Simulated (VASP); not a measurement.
# Cu2RhO2 in VASP: notebook

One slab, Cu2RhO2, is run at these levels: PBE, revPBE; tasks: work function, band structure.

Everything below comes from runs of VASP 6.6.1. Logs are shortened: lines on timing, memory, paths and dates and some standing lists are left out, and cuts for length are marked.

## Step 1: The cell of the first run

The cell holds a slab with vacuum, 5 atoms: a = 3.075 Å, b = 3.075 Å, c = 20.722 Å, α = 90.00°, β = 90.00°, γ = 120.00°.

## Step 2: Work function, PBE (the (0 0 1) slab of CuRhO2, cut from the database cell, not relaxed)

INCAR reads:

```
PREC     = Accurate       # precision mode
ENCUT    = 520            # plane-wave cutoff, eV
EDIFF    = 1E-6           # SCF threshold, eV
ISMEAR   = 0              # smearing method
SIGMA    = 0.05           # smearing width, eV
LREAL    = F              # projectors in reciprocal space
LASPH    = T              # aspherical terms in the spheres
NELM     = 80             # most SCF steps
ALGO     = Normal         # electronic algorithm
ISIF     = 2              # what is computed and relaxed
LWAVE    = F              # write WAVECAR
LCHARG   = T              # write CHGCAR
LDIPOL   = T            
IDIPOL   = 3            
DIPOL    = 0.5 0.5 0.500
GGA      = PE             # functional
LELF     = T              # ELF
LVHAR    = T            
LVACPOTAV= T
```

KPOINTS reads:

```
regular mesh
0
Gamma
  10 10 1
```

POSCAR reads:

```
Cu2RhO2
1.0
    3.0750008155      0.0000000000      0.0000000000
   -1.5375004078      2.6630288230      0.0000000000
    0.0000000000      0.0000000000     20.7216700000
Cu O Rh
2 2 1
Direct
    0.6666666667      0.3333333333      0.3619399402
    0.3333333333      0.6666666667      0.6380600598
    0.6666666667      0.3333333333      0.4538879400
    0.3333333333      0.6666666667      0.5461120600
    0.0000000000      0.0000000000      0.5000000000
```

Potentials or basis: VASP PAW PBE potentials, release 64 (Cu, O, Rh_pv).

Started as:

```sh
$ cat potpaw_PBE.64/Cu/POTCAR potpaw_PBE.64/O/POTCAR potpaw_PBE.64/Rh_pv/POTCAR > POTCAR
$ mpirun -np 1 vasp_std > vasp.out
```

OUTCAR:

```text
PREC = Accurate
   ENCUT = 520
   EDIFF = 1E-6
   ISMEAR = 0
   LREAL = F
   LASPH = T
   NELM = 80
   ISIF = 2
   GGA = PE

 ion  position               nearest neighbor table
   1  0.667  0.333  0.362-   3 1.91
   2  0.333  0.667  0.638-   4 1.91
   3  0.667  0.333  0.454-   1 1.91   5 2.02   5 2.02   5 2.02
   4  0.333  0.667  0.546-   2 1.91   5 2.02   5 2.02   5 2.02
   5  0.000  0.000  0.500-   3 2.02   4 2.02   3 2.02   4 2.02   3 2.02   4 2.02

  LATTYP: Found a hexagonal cell.
 ALAT       =     3.0750008155
 C/A-ratio  =     6.7387526844

  Lattice vectors:

 A1 = (   3.0750008155,   0.0000000000,   0.0000000000)
 A2 = (  -1.5375004078,   2.6630288230,   0.0000000000)
 A3 = (   0.0000000000,   0.0000000000,  20.7216700000)

Analysis of symmetry for initial positions (statically):
=====================================================================
 Subroutine PRICEL returns:
 Original cell was already a primitive cell.

 Routine SETGRP: Setting up the symmetry group for a
 hexagonal supercell.

 Subroutine GETGRP returns: Found 12 space group operations
 (whereof 12 operations were pure point group operations)
 out of a pool of 24 trial point group operations.

The static configuration has the point symmetry D_3d.

Analysis of symmetry for dynamics (positions and initial velocities):
=====================================================================
 Subroutine PRICEL returns:
 Original cell was already a primitive cell.

 Routine SETGRP: Setting up the symmetry group for a
 hexagonal supercell.

 Subroutine GETGRP returns: Found 12 space group operations
 (whereof 12 operations were pure point group operations)
 out of a pool of 24 trial point group operations.

The dynamic configuration has the point symmetry D_3d.

 Subroutine INISYM returns: Found 12 space group operations
 (whereof 12 operations are pure point group operations),
 and found     1 'primitive' translations

----------------------------------------------------------------------------------------

                                     Primitive cell

  volume of cell :     169.6859

  direct lattice vectors                    reciprocal lattice vectors
     3.075000816  0.000000000  0.000000000     0.325203166  0.187756135  0.000000000
    -1.537500408  2.663028823  0.000000000     0.000000000  0.375512271  0.000000000
     0.000000000  0.000000000 20.721670000     0.000000000  0.000000000  0.048258659

  length of vectors
     3.075000816  3.075000816 20.721670000     0.375512271  0.375512271  0.048258659

  position of ions in fractional coordinates (direct lattice)
     0.666666667  0.333333333  0.361939940
     0.333333333  0.666666667  0.638060060
     0.666666667  0.333333333  0.453887940
     0.333333333  0.666666667  0.546112060
     0.000000000  0.000000000  0.500000000

  ion indices of the primitive-cell ions
   primitive index   ion index
                 1           1
                 2           2
                 3           3
                 4           4
                 5           5

----------------------------------------------------------------------------------------

 KPOINTS: regular mesh

Automatic generation of k-mesh.
 Grid dimensions read from file:
 generate k-points for:   10   10    1

 Generating k-lattice:

  Cartesian coordinates                     Fractional coordinates (reciprocal lattice)
     0.032520317  0.018775614  0.000000000     0.100000000  0.000000000  0.000000000
     0.000000000  0.037551227  0.000000000     0.000000000  0.100000000  0.000000000
     0.000000000  0.000000000  0.048258659     0.000000000  0.000000000  1.000000000

  Length of vectors
     0.037551227  0.037551227  0.048258659

  Shift w.r.t. Gamma in fractional coordinates (k-lattice)
     0.000000000  0.000000000  0.000000000

 Subroutine IBZKPT returns following result:
 ===========================================

 Found     14 irreducible k-points:

 Following reciprocal coordinates:
            Coordinates               Weight
  0.000000  0.000000  0.000000      1.000000
  0.100000  0.000000  0.000000      6.000000
  0.200000  0.000000  0.000000      6.000000
  0.300000  0.000000  0.000000      6.000000
  0.400000  0.000000  0.000000      6.000000
  0.500000  0.000000  0.000000      3.000000
  0.100000  0.100000  0.000000      6.000000
  0.200000  0.100000  0.000000     12.000000
  0.300000  0.100000  0.000000     12.000000
  0.400000  0.100000  0.000000     12.000000
  0.200000  0.200000  0.000000      6.000000
  0.300000  0.200000  0.000000     12.000000
  0.400000  0.200000  0.000000      6.000000
  0.300000  0.300000  0.000000      6.000000
   k-points           NKPTS =     14   k-points in BZ     NKDIM =     14   number of bands    NBANDS=     29
   number of dos      NEDOS =    301   number of ions     NIONS =      5
   total plane-waves  NPLWV =  92160
   dimension x,y,z NGX =    24 NGY =   24 NGZ =  160
   dimension x,y,z NGXF=    48 NGYF=   48 NGZF=  320
   ions per type =               2   2   1
   NGX,Y,Z   is equivalent  to a cutoff of  12.98, 12.98, 12.84 a.u.
   NGXF,Y,Z  is equivalent  to a cutoff of  25.95, 25.95, 25.67 a.u.
 SYSTEM =  unknown system
   PREC   = accura    normal or accurate (medium, high low for compatibility)
   ISTART =      0    job   : 0-new  1-cont  2-samecut
   ICHARG =      2    charge: 1-file 2-atom 10-const
   ISPIN  =      1    spin polarized calculation?
   LNONCOLLINEAR =      F non collinear calculations
   LSORBIT =      F    spin-orbit coupling
   LASPH  =      T    aspherical Exc in radial PAW
   ENCUT  =  520.0 eV  38.22 Ry    6.18 a.u.   5.72  5.72 38.53*2*pi/ulx,y,z
   NELM   =     80;   NELMIN=  2; NELMDL= -5     # of ELM steps
   EDIFF  = 0.1E-05   stopping-criterion for ELM
   LREAL  =      F    real-space projection
   EDIFFG = 0.1E-04   stopping-criterion for IOM
   NSW    =      0    number of steps for IOM
   IBRION =     -1    ionic relax: 0-MD 1-quasi-New 2-CG
   NFREE  =      0    steps in history (QN), initial steepest desc. (CG)
   ISIF   =      2    stress and relaxation
   ISYM   =      2    0-nonsym 1-usesym 2-fastsym
   POTIM  = 0.5000    time-step for ionic-motion
   TEBEG  =    0.0;   TEEND  =   0.0 temperature during run
   PSTRESS=    0.0 pullay stress
   NELECT =      49.0000    total number of electrons
   NUPDOWN=      -1.0000    fix difference up-down
   EMIN   =  10.00;   EMAX   =-10.00  energy-range for DOS
   EFERMI =   0.00;   METHOD = LEGACY
   ISMEAR =     0;   SIGMA  =   0.05  broadening in eV -4-tet -1-fermi 0-gaus
   EFERMI_NEDOS =   21; number of points for ismear=-14 and -15
   IALGO  =     38    algorithm
   IMIX   =      4    mixing-type and parameters
     AMIX     =   0.40;   BMIX     =  1.00
     AMIX_MAG =   1.60;   BMIX_MAG =  1.00
  volume/ion in A,a.u.               =      33.94       229.02
  Fermi-wavevector in a.u.,A,eV,Ry     =   1.082077  2.044829 15.930940  1.170891
  Thomas-Fermi vector in A             =   2.218110
   LORBIT       =      0    0 simple, 1 ext, 2 COOP (PROOUT), +10 PAW based schemes
   GGA     = PE    functional components
   LHFCALC =     F    Hartree Fock is set to
   AEXX    =    0.0000 exact exchange contribution
   IVDW    =     0    specifies the selected vdW correction
   LEPSILON=     F    determine dielectric tensor
   LRPA    =     F    only Hartree local field effects (RPA)
 non-spin polarized calculation
 Gauss-broadening in eV      SIGMA  =   0.05
  energy-cutoff  :      520.00
  volume of cell :      169.69
 maximum number of plane-waves:      4584
 NGX is ok and might be reduce to    24
   NGX = 11   NGY = 11   NGZ = 77

 number of electron      49.0000007 magnetization

 dipolmoment           0.000000      0.000000     -0.000000 electrons x Angstroem

 Free energy of the ion-electron system (eV)
  ---------------------------------------------------
  ext. energy  EPLUGINS =         0.00000000
  ---------------------------------------------------
  free energy    TOTEN  =       -24.62754732 eV

  energy without entropy =      -24.61724687  energy(sigma->0) =      -24.62239709

 E-fermi :  -0.6583     XC(G=0):  -5.1219

 val. band max:       -0.6657085155   @ k =   0.0000   0.0000   0.0000
 cond. band min:      -0.6479052557   @ k =   0.3000   0.1000   0.0000
 fundamental gap:      0.0178032597
 Fermi energy:        -0.6583484369

 k-point     1 :       0.0000    0.0000    0.0000
  band No.  band energies     occupation
      1     -47.8710      2.00000
      2     -47.8710      2.00000
      3     -47.7675      2.00000
      4     -21.4231      2.00000
      5     -19.9049      2.00000
      6      -8.9022      2.00000
[... 21 lines left out ...]
     28       1.9705      0.00000
     29       2.5923      0.00000

 k-point     2 :       0.1000    0.0000    0.0000
  band No.  band energies     occupation
      1     -47.8885      2.00000
      2     -47.8749      2.00000
      3     -47.7646      2.00000
      4     -21.3235      2.00000
      5     -19.9517      2.00000
      6      -8.7672      2.00000
[... 21 lines left out ...]
     28       1.8899      0.00000
     29       2.8709      0.00000

 k-point     3 :       0.2000    0.0000    0.0000
  band No.  band energies     occupation
      1     -47.9340      2.00000
      2     -47.8851      2.00000
      3     -47.7570      2.00000
      4     -21.0599      2.00000
      5     -20.0689      2.00000
      6      -8.5462      2.00000
[... 21 lines left out ...]
     28       1.7298      0.00000
     29       3.5964      0.00000

 k-point     4 :       0.3000    0.0000    0.0000
  band No.  band energies     occupation
      1     -47.9899      2.00000
      2     -47.8978      2.00000
      3     -47.7476      2.00000
      4     -20.7431      2.00000
      5     -20.1856      2.00000
      6      -8.5537      2.00000
[... 277 lines left out ...]
     28       1.5815      0.00000
     29       4.6226      0.00000

 k-point    13 :       0.4000    0.2000    0.0000
  band No.  band energies     occupation
      1     -48.0296      2.00000
      2     -47.9515      2.00000
      3     -47.7347      2.00000
      4     -20.4215      2.00000
      5     -20.2022      2.00000
      6      -8.3729      2.00000
[... 21 lines left out ...]
     28       2.3423      0.00000
     29       2.8768      0.00000

 k-point    14 :       0.3000    0.3000    0.0000
  band No.  band energies     occupation
      1     -48.0114      2.00000
      2     -47.9764      2.00000
      3     -47.7338      2.00000
      4     -20.3230      2.00000
      5     -20.2807      2.00000
      6      -7.9290      2.00000
[... 21 lines left out ...]
     28       2.5953      0.00000
     29       4.2210      0.00000

------------------------ aborting loop because EDIFF is reached ----------------------------------------

  FORCE on cell =-STRESS in cart. coord.  units (eV):
  Direction    XX          YY          ZZ          XY          YZ          ZX
  --------------------------------------------------------------------------------------
  -------------------------------------------------------------------------------------
  Total       -0.4651349     -0.4651349      3.4997148      0.0000000      0.0000000     -0.0000000
  in kB       -4.3918116     -4.3918116     33.0443631      0.0000000      0.0000000     -0.0000000
  external PRESSURE =       8.0869133 kB  Pullay stress =       0.0000000 kB

 VOLUME and BASIS-vectors are now :
 -----------------------------------------------------------------------------
  energy-cutoff  :      520.00
  volume of cell :      169.69
      direct lattice vectors                 reciprocal lattice vectors
     3.075000816  0.000000000  0.000000000     0.325203166  0.187756135  0.000000000
    -1.537500408  2.663028823  0.000000000     0.000000000  0.375512271  0.000000000
     0.000000000  0.000000000 20.721670000     0.000000000  0.000000000  0.048258659

 POSITION                                       TOTAL-FORCE (eV/Angst)
 -----------------------------------------------------------------------------------
      1.53750      0.88768      7.50000         0.000000      0.000000     -0.388180
     -0.00000      1.77535     13.22167         0.000000      0.000000      0.388180
      1.53750      0.88768      9.40532        -0.000000      0.000000     -0.702612
     -0.00000      1.77535     11.31635         0.000000     -0.000000      0.702612
      0.00000      0.00000     10.36083         0.000000      0.000000     -0.000000
 -----------------------------------------------------------------------------------
    total drift:                                0.000000     -0.000000      0.000000

  FREE ENERGIE OF THE ION-ELECTRON SYSTEM (eV)
  ---------------------------------------------------
  free  energy   TOTEN  =       -24.6275473156 eV

  energy  without entropy=      -24.6172468688  energy(sigma->0) =      -24.62239709

 vacuum level on the upper side and lower side of the slab         4.040         4.040
```

Run time: 50 s. Hardware: 1 thread of Intel Xeon 6975P-C (Granite Rapids), shared host; peak memory 0.31 GiB.

Results:

| Item | Value |
| --- | --- |
| Free energy | -24.6275 eV |
| Largest force | 0.703 eV/Å |
| Band gap on the k mesh | none (metal or under the smearing width) |
| Work function of the upper face | 4.70 eV |
| Work function of the lower face | 4.70 eV |

Forces in eV/Å, atoms in the order of the input:
```
Cu   0.000  0.000 -0.388
Cu   0.000  0.000  0.388
O    0.000  0.000 -0.703
O    0.000  0.000  0.703
Rh   0.000  0.000  0.000
```

Levels at points of the mesh, in eV from the Fermi level:
```csv
k point,band 20,band 21,band 22,band 23,band 24,band 25,band 26,band 27,band 28,band 29
"(0.00, 0.00, 0.00)",-1.68,-1.67,-1.67,-1.44,-1.44,-0.75,-0.01,2.63,2.63,3.25
"(0.50, 0.00, 0.00)",-1.43,-1.43,-1.39,-1.04,-0.79,1.45,1.99,2.11,2.43,3.00
```

Caveat: an odd number of electrons without spin polarisation forces a metal; a magnetic or distorted state may lie lower; the run has no spin polarisation; semilocal functionals often make such compounds metallic where correlation or magnetic order opens a gap, which also shifts bond lengths.

## Step 3: Band structure, revPBE

run.py reads:

```python
from ase import Atoms
from ase.calculators.vasp import Vasp
from ase.dft.bandgap import bandgap

atoms = Atoms(
    ['Cu', 'Cu', 'O', 'O', 'Rh'],
    cell=[[3.0750008155, 0.0, 0.0], [-1.5375004078, 2.663028823, 0.0], [0.0, 0.0, 20.72167]],
    scaled_positions=[[0.670772, 0.332464, 0.360994], [0.349702, 0.681613, 0.638224], [0.663582, 0.339107, 0.457275], [0.330159, 0.658141, 0.547036], [-0.007437, -0.001155, 0.497295]],
    pbc=True,
)
calc = Vasp(
    directory='calc',
    xc='revpbe',
    pp='PBE',
    setups='recommended',
    prec='Accurate',
    encut=520,
    ediff=1e-06,
    ismear=0,
    sigma=0.1,
    lreal=False,
    lasph=True,
    nelm=80,
    algo='Normal',
    isif=2,
    lwave=False,
    lcharg=True,
    lmaxmix=4,
    ldipol=True,
    idipol=3,
    dipol=[0.5, 0.5, 0.5],
    kpts=[10, 10, 1],
    gamma=True,
)
atoms.calc = calc

print('energy (eV):', atoms.get_potential_energy())
print('free energy (eV):', atoms.get_potential_energy(force_consistent=True))
efermi = calc.get_fermi_level()
print('Fermi level (eV):', efermi)
path = atoms.cell.bandpath(npoints=40, eps=1e-4)
print('path:', path.path)
calc.set(kpts=path.kpts, reciprocal=True, icharg=11, isym=0, lcharg=False)
calc.calculate(atoms)
print('gap on the path (eV):', bandgap(calc, efermi=efermi)[0])
print('direct gap on the path (eV):', bandgap(calc, efermi=efermi, direct=True)[0])
```

Potentials or basis: VASP PAW PBE potentials, release 64 (Cu, O, Rh_pv).

Started as:

```sh
$ python run.py
```

It took 4.3 min on 1 thread of Intel Xeon 6975P-C (Granite Rapids), shared host; peak memory 0.39 GiB.

It converged, with:

| Property | Result |
| --- | --- |
| Band gap along the path | none (metal or under the smearing width) |

Levels at the corners of the path, in eV from the Fermi level:
```tsv
point	band 21	band 22	band 23	band 24	band 25	band 26	band 27	band 28
Γ	-1.58	-1.56	-1.38	-1.38	-0.73	0.03	2.75	2.93
M	-1.41	-1.32	-1.01	-0.74	1.40	2.01	2.15	2.52
K	-1.47	-1.43	-0.69	-0.37	1.46	1.81	4.22	4.26
Γ	-1.58	-1.56	-1.38	-1.38	-0.73	0.03	2.75	2.93
A	-1.58	-1.56	-1.38	-1.38	-0.73	0.03	2.75	2.93
L	-1.41	-1.32	-1.01	-0.74	1.40	2.01	2.15	2.52
H	-1.47	-1.43	-0.69	-0.37	1.46	1.81	4.22	4.26
A	-1.58	-1.56	-1.38	-1.38	-0.73	0.03	2.75	2.93
L	-1.41	-1.32	-1.01	-0.74	1.40	2.01	2.15	2.52
M	-1.41	-1.32	-1.01	-0.74	1.40	2.01	2.15	2.52
K	-1.47	-1.43	-0.69	-0.37	1.46	1.81	4.23	4.26
H	-1.47	-1.43	-0.69	-0.37	1.46	1.81	4.22	4.26
```

Caveat: the log is that of the step along the path at fixed density, whose energy, stress, charges and moments have no meaning; the PAW data sets were made with another functional, which shifts forces and pressure a little; an odd number of electrons without spin polarisation forces a metal; a magnetic or distorted state may lie lower; the run has no spin polarisation; semilocal functionals often make such compounds metallic where correlation or magnetic order opens a gap, which also shifts bond lengths.
